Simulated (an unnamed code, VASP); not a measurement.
# Cross-check of AlAs between VASP and the unnamed code

Wanted: the spread between two codes on one cell, functional and k mesh. The cell is taken from a series of VASP runs on this material, whose earlier steps may have relaxed, scaled or displaced it; both programs get it as it stands.

Main program and level: unnamed code; plane waves, with VASP 6.6.1 beside it; relaxation of cell and atoms at LDA.

### Step 1. Starting point

It takes space group F-43m (No. 216, cubic). The conventional cell has a = 5.638 Å, b = 5.638 Å, c = 5.638 Å, α = 90.00°, β = 90.00°, γ = 90.00°. As has 4 Al at 2.44 Å nearest. Al has 4 As at 2.44 Å nearest. Farther neighbours are not listed.

Coordinates:

```
As Al
1.0
     0.00000    2.81902    2.81902
     2.81902    0.00000    2.81902
     2.81902    2.81902    0.00000
As Al
1 1
Direct
  0.75000 0.75000 0.75000
  0.00000 0.00000 0.00000
```

### Step 2. VASP: relaxation of cell and atoms, LDA

The relaxed volume is the usual yardstick between codes: its relative difference is about their pressure difference at one cell divided by the bulk modulus.

Lines of VASP's logs that name or quote its potential files are left out.

Input file INCAR:

```
SYSTEM = AlAs
PREC = Accurate
ENCUT = 450
EDIFF = 1E-06
NELM = 100
ISMEAR = 0
SIGMA = 0.03
LREAL = .FALSE.
ALGO = Normal
GGA = CA
NBANDS = 10
LORBIT = 11
LWAVE = .FALSE.
LCHARG = .FALSE.
KPAR = 8
IBRION = 2
NSW = 50
ISIF = 3
EDIFFG = -0.006
```

Input file POSCAR:

```
AlAs
1.0
    0.0000000000      2.8190173111      2.8190173111
    2.8190173111      0.0000000000      2.8190173111
    2.8190173111      2.8190173111      0.0000000000
As Al
1 1
Direct
    0.7500000000      0.7500000000      0.7500000000
    0.0000000000      0.0000000000      0.0000000000
```

Input file KPOINTS:

```
Automatic mesh
0
Gamma
6 6 6
0 0 0
```

The projector-augmented-wave data sets are As and Al (LDA family, release 64).

On the command line:

```
> mpirun -np 8 vasp_std
```

Numbers of over 12 decimals in the logs are rounded to 6 here.

Output:

```text
[banner, memory and clock lines left out]
running    8 mpi-ranks, on    1 nodes
 distrk:  each k-point on    1 cores,    8 groups
 distr:  one band on    1 cores,    1 groups

 POSCAR found type information on POSCAR AsAl
 POSCAR found :  2 types and       2 ions
|                                                                             |
|           W    W    AA    RRRRR   N    N  II  N    N   GGGG   !!!           |
|           W    W   A  A   R    R  NN   N  II  NN   N  G    G  !!!           |
|           W    W  A    A  R    R  N N  N  II  N N  N  G       !!!           |
|           W WW W  AAAAAA  RRRRR   N  N N  II  N  N N  G  GGG   !            |
|           WW  WW  A    A  R   R   N   NN  II  N   NN  G    G                |
|           W    W  A    A  R    R  N    N  II  N    N   GGGG   !!!           |
|                                                                             |
|     For optimal performance we recommend to set                             |
|       NCORE = 2 up to number-of-cores-per-socket                            |
|     NCORE specifies how many cores store one orbital (NPAR=cpu/NCORE).      |
|     This setting can greatly improve the performance of VASP for DFT.       |
|     The default, NCORE=1 might be grossly inefficient on modern             |
|     multi-core architectures or massively parallel machines. Do your        |
|     Unfortunately you need to use the default for GW and RPA                |
|     calculations (for HF NCORE is supported but not extensively tested      |
|     yet).                                                                   |
|                                                                             |

 LDA part: xc-table for (Slater(with rela. corr.)+CA(PZ))
 , standard interpolation
 POSCAR, INCAR and KPOINTS ok, starting setup
 FFT: planning ... GRIDC
 FFT: planning ... GRID_SOFT
 FFT: planning ... GRID
 WAVECAR not read
 entering main loop
       N       E                     dE             d eps       ncg     rms          rms(c)
DAV:   1     0.121756868977E+02    0.12176E+02   -0.27603E+03   320   0.533E+02
DAV:   2    -0.992733265478E+01   -0.22103E+02   -0.21327E+02   442   0.889E+01
DAV:   3    -0.108215821005E+02   -0.89425E+00   -0.89280E+00   400   0.176E+01
DAV:   4    -0.108269838171E+02   -0.54017E-02   -0.54013E-02   388   0.171E+00
DAV:   5    -0.108270523415E+02   -0.68524E-04   -0.68524E-04   388   0.191E-01    0.341E+00
DAV:   6    -0.105650003121E+02    0.26205E+00   -0.43037E-01   350   0.255E+00    0.192E+00
DAV:   7    -0.105063053331E+02    0.58695E-01   -0.19743E-01   374   0.182E+00    0.668E-01
DAV:   8    -0.105027193012E+02    0.35860E-02   -0.13999E-02   346   0.582E-01    0.927E-02
DAV:   9    -0.105026786559E+02    0.40645E-04   -0.76086E-04   366   0.150E-01    0.424E-02
DAV:  10    -0.105026909435E+02   -0.12288E-04   -0.36075E-05   354   0.329E-02    0.109E-02
DAV:  11    -0.105026922187E+02   -0.12751E-05   -0.26527E-06   372   0.949E-03    0.619E-03
DAV:  12    -0.105026918615E+02    0.35712E-06   -0.15413E-06   216   0.515E-03
   1 F= -.10502692E+02 E0= -.10502692E+02  d E =-.105027E+02
 curvature:   0.00 expect dE= 0.000E+00 dE for cont linesearch  0.000E+00
 trial: gam= 0.00000 g(F)=  0.131E-47 g(S)=  0.776E-07 ort = 0.000E+00 (trialstep = 0.100E+01)
 search vector abs. value=  0.777E-07
 reached required accuracy - stopping structural energy minimisation
```

Hardware: 8 MPI ranks of Intel Xeon 6975P-C (Granite Rapids), shared host.

OUTCAR, selected parts (step 2):

```text
ion  position               nearest neighbor table
   1  0.750  0.750  0.750-   2 2.44   2 2.44   2 2.44   2 2.44
   2  0.000  0.000  0.000-   1 2.44   1 2.44   1 2.44   1 2.44

  LATTYP: Found a face centered cubic cell.
 ALAT       =     5.6380346222

 Subroutine GETGRP returns: Found 24 space group operations
 (whereof 24 operations were pure point group operations)

The static configuration has the point symmetry T_d .

 Found     16 irreducible k-points:

   k-points           NKPTS =     16   k-points in BZ     NKDIM =     16   number of bands    NBANDS=     10

   dimension x,y,z NGX =    28 NGY =   28 NGZ =   28
   dimension x,y,z NGXF=    56 NGYF=   56 NGZF=   56

   ENCUT  =  450.0 eV  33.07 Ry    5.75 a.u.   6.90  6.90  6.90*2*pi/ulx,y,z

   NELECT =       8.0000    total number of electrons

 k-points in reciprocal lattice and weights: Automatic mesh
   0.00000000  0.00000000  0.00000000       0.005
   0.16666667  0.00000000  0.00000000       0.037
   0.33333333  0.00000000  0.00000000       0.037
   0.50000000  0.00000000  0.00000000       0.019
   0.16666667  0.16666667  0.00000000       0.028
   0.33333333  0.16666667  0.00000000       0.111
   0.50000000  0.16666667  0.00000000       0.111
  -0.33333333  0.16666667  0.00000000       0.111
  -0.16666667  0.16666667  0.00000000       0.056
[...]
-0.33333333  0.33333333  0.16666667       0.111
  -0.33333333  0.50000000  0.16666667       0.056

 average (electrostatic) potential at core
       1 -52.8826       2 -74.2600

 E-fermi :   4.0473

 k-point     1 :       0.0000    0.0000    0.0000
  band No.  band energies     occupation
      1      -8.0701      2.00000
      2       3.8925      2.00000
      3       3.8925      2.00000
      4       3.8925      2.00000
      5       5.8693      0.00000
      6       8.1542      0.00000
      7       8.1542      0.00000
      8       8.1542      0.00000
      9      12.5818      0.00000
    ...

 k-point     2 :       0.1667    0.0000    0.0000
  band No.  band energies     occupation
      1      -7.7981      2.00000
      2       1.7570      2.00000
      3       3.6257      2.00000
      4       3.6257      2.00000
      5       6.6560      0.00000
      6       8.5932      0.00000
      7       8.5932      0.00000
      8       9.0432      0.00000
      9      12.1208      0.00000
    ...

 k-point     3 :       0.3333    0.0000    0.0000
  band No.  band energies     occupation
      1      -7.1083      2.00000
      2      -0.6667      2.00000
      3       3.2214      2.00000
      4       3.2214      2.00000
      5       6.1869      0.00000
      6       8.7213      0.00000
      7       8.7213      0.00000
      8      11.3042      0.00000
      9      12.9330      0.00000
    ...

  Total       -0.0010357     -0.0010357     -0.0010357     -0.0000000      0.0000000      0.0000000
  in kB       -0.0370347     -0.0370347     -0.0370347     -0.0000000      0.0000000      0.0000000
  external PRESSURE =      -0.0370347 kB  Pullay stress =       0.0000000 kB

  energy-cutoff  :      450.00
  volume of cell :       44.80
      direct lattice vectors                 reciprocal lattice vectors
     0.000000000  2.819017311  2.819017311    -0.177366772  0.177366772  0.177366772
     2.819017311  0.000000000  2.819017311     0.177366772 -0.177366772  0.177366772
     2.819017311  2.819017311  0.000000000     0.177366772  0.177366772 -0.177366772

 POSITION                                       TOTAL-FORCE (eV/Angst)
 -----------------------------------------------------------------------------------
      4.22853      4.22853      4.22853         0.000000      0.000000      0.000000
      0.00000      0.00000      0.00000        -0.000000     -0.000000     -0.000000
 -----------------------------------------------------------------------------------
    total drift:                               -0.000000     -0.000000     -0.000000

  FREE ENERGIE OF THE ION-ELECTRON SYSTEM (eV)
  ---------------------------------------------------
  free  energy   TOTEN  =       -10.5026918615 eV

  energy  without entropy=      -10.5026918615  energy(sigma->0) =      -10.50269186

 reached required accuracy - stopping structural energy minimisation

 total charge
# of ion       s       p       d       tot
------------------------------------------
    1        1.200   1.702   0.025   2.927
    2        0.411   0.380   0.000   0.790
--------------------------------------------------
tot          1.611   2.082   0.025   3.717

[... 3 further parts left out ...]
```

CONTCAR:

```
AlAs
   1.00000000000000
     0.0000000000000000    2.8190173111000001    2.8190173111000001
     2.8190173111000001    0.0000000000000000    2.8190173111000001
     2.8190173111000001    2.8190173111000001    0.0000000000000000
  As              Al
     1     1
Direct
     0.7500000000000000    0.7500000000000000    0.7500000000000000
     0.0000000000000000    0.0000000000000000    0.0000000000000000
```

The run keeps the 24 symmetry operations of its start, so it cannot find a distortion of lower symmetry.

### Step 3. The unnamed code: relaxation of cell and atoms, LDA

The unnamed code runs on its default PAW (the set named soft_2) files.

The same cell, functional (in two slightly different forms), mesh and smearing now go to the unnamed code, which takes its cutoff from its data sets.

Input file input.yaml:

```yaml
crystal:
  lattice:
    - [0.0, 2.8190173111, 2.8190173111]
    - [2.8190173111, 0.0, 2.8190173111]
    - [2.8190173111, 2.8190173111, 0.0]
  atoms:
    - { symbol: As, position: [0.75, 0.75, 0.75] }
    - { symbol: Al, position: [0.0, 0.0, 0.0] }
hamiltonian:
  xc: lda
  pseudopotentials: { kind: paw }
kpoints:
  mp_grid: { grid: [6, 6, 6] }
scf:
  occupations: { method: gaussian, width: 0.03 }
relax:
  f_tol: 0.01
  max_steps: 60
  cell: { stress_tol: 0.05 }
output:
  forces: true
  stress: true
```

On the command line:

```
> dft run input.yaml --threads 4 --pin off --max-ram 9216MiB --backend cpu --events-out ev --progress --plain --runs-dir out
```

Output:

```text
Engine: dft, aarch64-unknown-linux-gnu
Pseudopotentials: kind: paw
Pseudopotential: As, paw, valence charge 15, recommended cutoff 420 eV (normal), As.paw
Pseudopotential: Al, paw, valence charge 3, recommended cutoff 420 eV (normal), Al.paw
Functional definition: SPW92
  exchange = slater_x
  correlation = pw_c
Crystal: 2 atoms, lattice volume = 44.805 Å³
Basis set: ecut = 420 eV, 893 PW (Γ)
Bands: 13, of which v1, the nominal top of the filled ones, is band 9 counted from 1 (8 counted from 0)
Symmetry: 24 space group operations
Space group: F-43m (ITA 216), of the structure as read, at distance tolerance 3.6e-5 Å
k-points: 16 of 216 (time reversal used)
Non-local potential: As, projectors of the file, l = 0: 2, l = 1: 2, l = 2: 3, l = 3: 1
Non-local potential: Al, projectors of the file, l = 0: 2, l = 1: 2, l = 2: 1
PAW form: soft (Blöchl's): semilocal exchange-correlation on the pseudo side does not see the compensation charge
PAW frozen core: As, regenerated for the run's functional, and the local potential with it (the file was generated under x = pbe(κ = 0.804, μ = 0.219515), c = pbe(β = 0.066725))
PAW frozen core: Al, regenerated for the run's functional, and the local potential with it (the file was generated under x = pbe(κ = 0.804, μ = 0.219515), c = pbe(β = 0.066725))
PAW one-centre angular grid: As, 590 points (default); XC on 64 Gauss nodes
PAW one-centre angular grid: Al, 110 points (default); XC on 64 Gauss nodes
Initial density: superposition of atomic densities (neutral atoms: chi_scale 0, normalization atom), corrected by the library's trained network
Initial wavefunctions: pseudopotential atomic-orbital guess
Functional: x = slater, c = lda
SCF iter   1: F=—  HF=-5287.479287 eV  |F-HF|=—  |Δ(HF+E_count)|=         —  Δρ=3.90e-3  dr2=3.42e-3  ethr=1.77e-3  ⟨swp⟩=5.8  Hψ=1282  notcnv=0
preconditioner: auto → none  [insulator: Δε(μ)=1.323 eV  Ē_g=9.919 eV  σ=0.030 eV  W_gap=1.00  n_scr=14 (ndim 8)  ℏωp=15.7 eV  f_vac=0.005  D(μ)=0.00/eV (n_scr^D=0)  ε∞_Penn≈3.5]
SCF iter   2: F=—  HF=-5287.478426 eV  |F-HF|=—  |Δ(HF+E_count)|=   8.61e-4  Δρ=1.92e-3  dr2=7.61e-4  ethr=1.90e-5  ⟨swp⟩=1.4  Hψ=357  notcnv=0
SCF iter   3: F=—  HF=-5287.478322 eV  |F-HF|=—  |Δ(HF+E_count)|=   1.04e-4  Δρ=1.32e-4  dr2=7.25e-6  ethr=4.23e-6  ⟨swp⟩=1.5  Hψ=249  notcnv=0
SCF iter   4: F=—  HF=-5287.478319 eV  |F-HF|=—  |Δ(HF+E_count)|=   3.19e-6  Δρ=1.56e-5  dr2=6.49e-8  ethr=4.03e-8  ⟨swp⟩=2.0  Hψ=349  notcnv=0
iter 5 did not close the SCF: its close was put off for the readings that it lacked (scf_convergence_deferred on its scf_iter line)
SCF iter   5: F=-5287.478319 eV  HF=-5287.478319 eV  |F-HF|=6.52e-8  |Δ(HF+E_count)|=   5.62e-7  Δρ=1.02e-5  dr2=2.95e-8  ethr=3.60e-10  ⟨swp⟩=2.1  Hψ=356  notcnv=0
SCF iter   6: F=-5287.478319 eV  HF=-5287.478319 eV  |F-HF|=3.07e-9  |Δ(HF+E_count)|=   2.78e-8  Δρ=3.06e-6  dr2=3.36e-9  ethr=1.64e-10  ⟨swp⟩=2.0  Hψ=712  notcnv=0
SCF 1 converged in 6 iterations: F = -5287.478319 eV  dr2 = 3.36e-9
  greatest PAW one-centre occupation: 0.999 electrons in one spin orbital (limit 2), on the As atom at site 0 (counted from 0), in its partial waves of l = 2
relax step   1: F+E_penalty+E_count = -5287.47831862 eV  Δ(F+E_penalty+E_count) = +0.000e0 eV  max|allowed force component| = 1.174e-16 eV/Å  Δτ_max = 0.0000 Å  P = -0.342 GPa  Ω = 44.805 Å³  (6 SCF iters, dr2 threshold 1.00e-7 eV, accepted)
[...]
relax step   2: F+E_penalty+E_count = -5287.47856831 eV  Δ(F+E_penalty+E_count) = -2.497e-4 eV  max|allowed force component| = 3.036e-17 eV/Å  Δτ_max = 0.0000 Å  P = -0.048 GPa  Ω = 44.630 Å³  energy of the carried Pulay correction = +3.662e-5 eV  (4 SCF iters, dr2 threshold 2.00e-7 eV, accepted)
[...]
relax step   3: F+E_penalty+E_count = -5287.47852113 eV  Δ(F+E_penalty+E_count) = +4.718e-5 eV  max|allowed force component| = 3.437e-17 eV/Å  Δτ_max = 0.0000 Å  P = -0.049 GPa  Ω = 44.630 Å³  stress off target by 4.88e-2 GPa  SCF on the basis re-selected at this cell (its energy is not comparable with the rows above)  (4 SCF iters)
basis re-selected at this cell: Δ(F+E_penalty+E_count) = +4.718e-5 eV, ΔP = -0.001 GPa vs the last step (what re-selecting the basis moved, of the pressure what is left beyond the Pulay correction that the steps carried, after the strain that the cell walked since its last selection, with what the two solves' SCF thresholds leave and, on support functions, any second-order correction that the steps lacked; it is no m [...]
SCF converged after 4 iterations
Free energy (F): -5287.478521 eV
Harris-Foulkes:  -5287.478521 eV  (|F-HF|=2.73e-12)
Internal energy: -5287.478521 eV  (E = F + TS)
E sigma→0 (E₀):  -5287.478521 eV
Fermi energy:    6.962141 eV
--- Per-component energies (eV) ---
  E_band       = -269.456545
  E_kinetic    = 127.839484
  E_local      = -2110.277017  (includes V_loc(G=0)·N_el)
  E_nonlocal   = -654.083167
  E_hartree    = 1127.149221
  E_xc         = -118.623677
  E_vxc        = -109.345497  (∫ρ·V_xc dr)
  E_paw        = -2197.492672  (= ΣΔE_a)
  E_vpaw       = 222.111232  (= ΣTr[D̂ρ^β])
  E_aug_tail   = 0.000003  (compensation charges beyond the density's cutoff)
  E_ewald      = -1464.121642
  E_core_change = 2.130947  (= ΣΔE_core)
  E_smearing   = -0.000000  (= −TS)
  E_closure    = 0.000000  (closes the sum)
  Σ components = -5287.478521   (vs F -5287.478521, Δ=0.00e0)
--- Forces (eV/Å), atoms counted from 1 ---
  atom   1  As     0.00000000     0.00000000    -0.00000000
  atom   2  Al    -0.00000000     0.00000000     0.00000000
  max |Σ_I F_I| component: 6.08e-17 eV/Å
--- Stress (GPa, compression-positive) ---
       -0.048777       0.000000       0.000000
        0.000000      -0.048777       0.000000
        0.000000       0.000000      -0.048777
  P = ⅓ Tr σ = -0.0488 GPa (-0.488 kbar)
--- Relaxed structure (2 steps of the walk, 2 accepted, 1 SCFs on fresh bases) ---
  F+E_penalty+E_count = -5287.47852113 eV   max|allowed force component| = 3.437e-17 eV/Å   (the final SCF, on the basis selected at the relaxed cell)
  cell:  # Å, volume = 44.6300 Å³
    - [0, 2.815349, 2.815349]
    - [2.815349, 0, 2.815349]
    - [2.815349, 2.815349, 0]
  atoms:
    - { symbol: As, position: [0.750000, 0.750000, 0.750000] }
    - { symbol: Al, position: [0, 0, 0] }
```

Elapsed: 0.96 s, on 4 threads of Arm Neoverse V1, shared host; peak memory 0.3 GiB.

### Step 4. Side by side

Known differences besides the potentials themselves: the two LDA forms differ slightly; both relaxations stop at a tolerance, which leaves soft axes loose, and VASP keeps its plane-wave basis; the data sets hold 18 valence electrons in the unnamed code (default PAW (the set named soft_2) files) and 8 in VASP; the cutoff is 420 eV in the unnamed code and 450 eV in VASP; VASP's log shows a relativistic correction to its local exchange, the unnamed code's none; the unnamed code adds a Pulay correction to the stress that steers its cell, VASP none. Total energies have different zeros and are not compared.

Compared:

```
                                         quantity  unnamed  VASP  difference
                                      volume (Å³)   44.63  44.80     -0.39 %
edge a after relaxation, in the typed setting (Å)   3.982  3.987     -0.13 %
```

The walks stopped with -0.05 GPa left in the unnamed code and 0.00 GPa in VASP; each walk ends within a tolerance, so the volume difference is uncertain by about these residues over the bulk modulus, most in soft cells.

### Step 5. Outcome

```json
{
 "difference in volume (relaxation of cell and atoms, LDA)": "-0.39 %"
}
```

In words: The difference in volume is -0.39 % (relaxation of cell and atoms, LDA), within the 1.2 % picked in this series as the mark of a large difference, as far as the stopping tolerances let one tell. How closely two codes agree says nothing of how well the functional describes the real material.

[Lines on the potential files, build, host, timing and source positions are cut from VASP's logs without a mark.]

[Logs are printed without paths, hosts, clocks, repeated set-up lines and the standing remarks that a program may print on its own settings, such as how far it seeks lower states.]

[Hosts, paths, dates, database ids (printed as entryN), source tags and the programs' standing remarks are cut or masked in the printed files.]
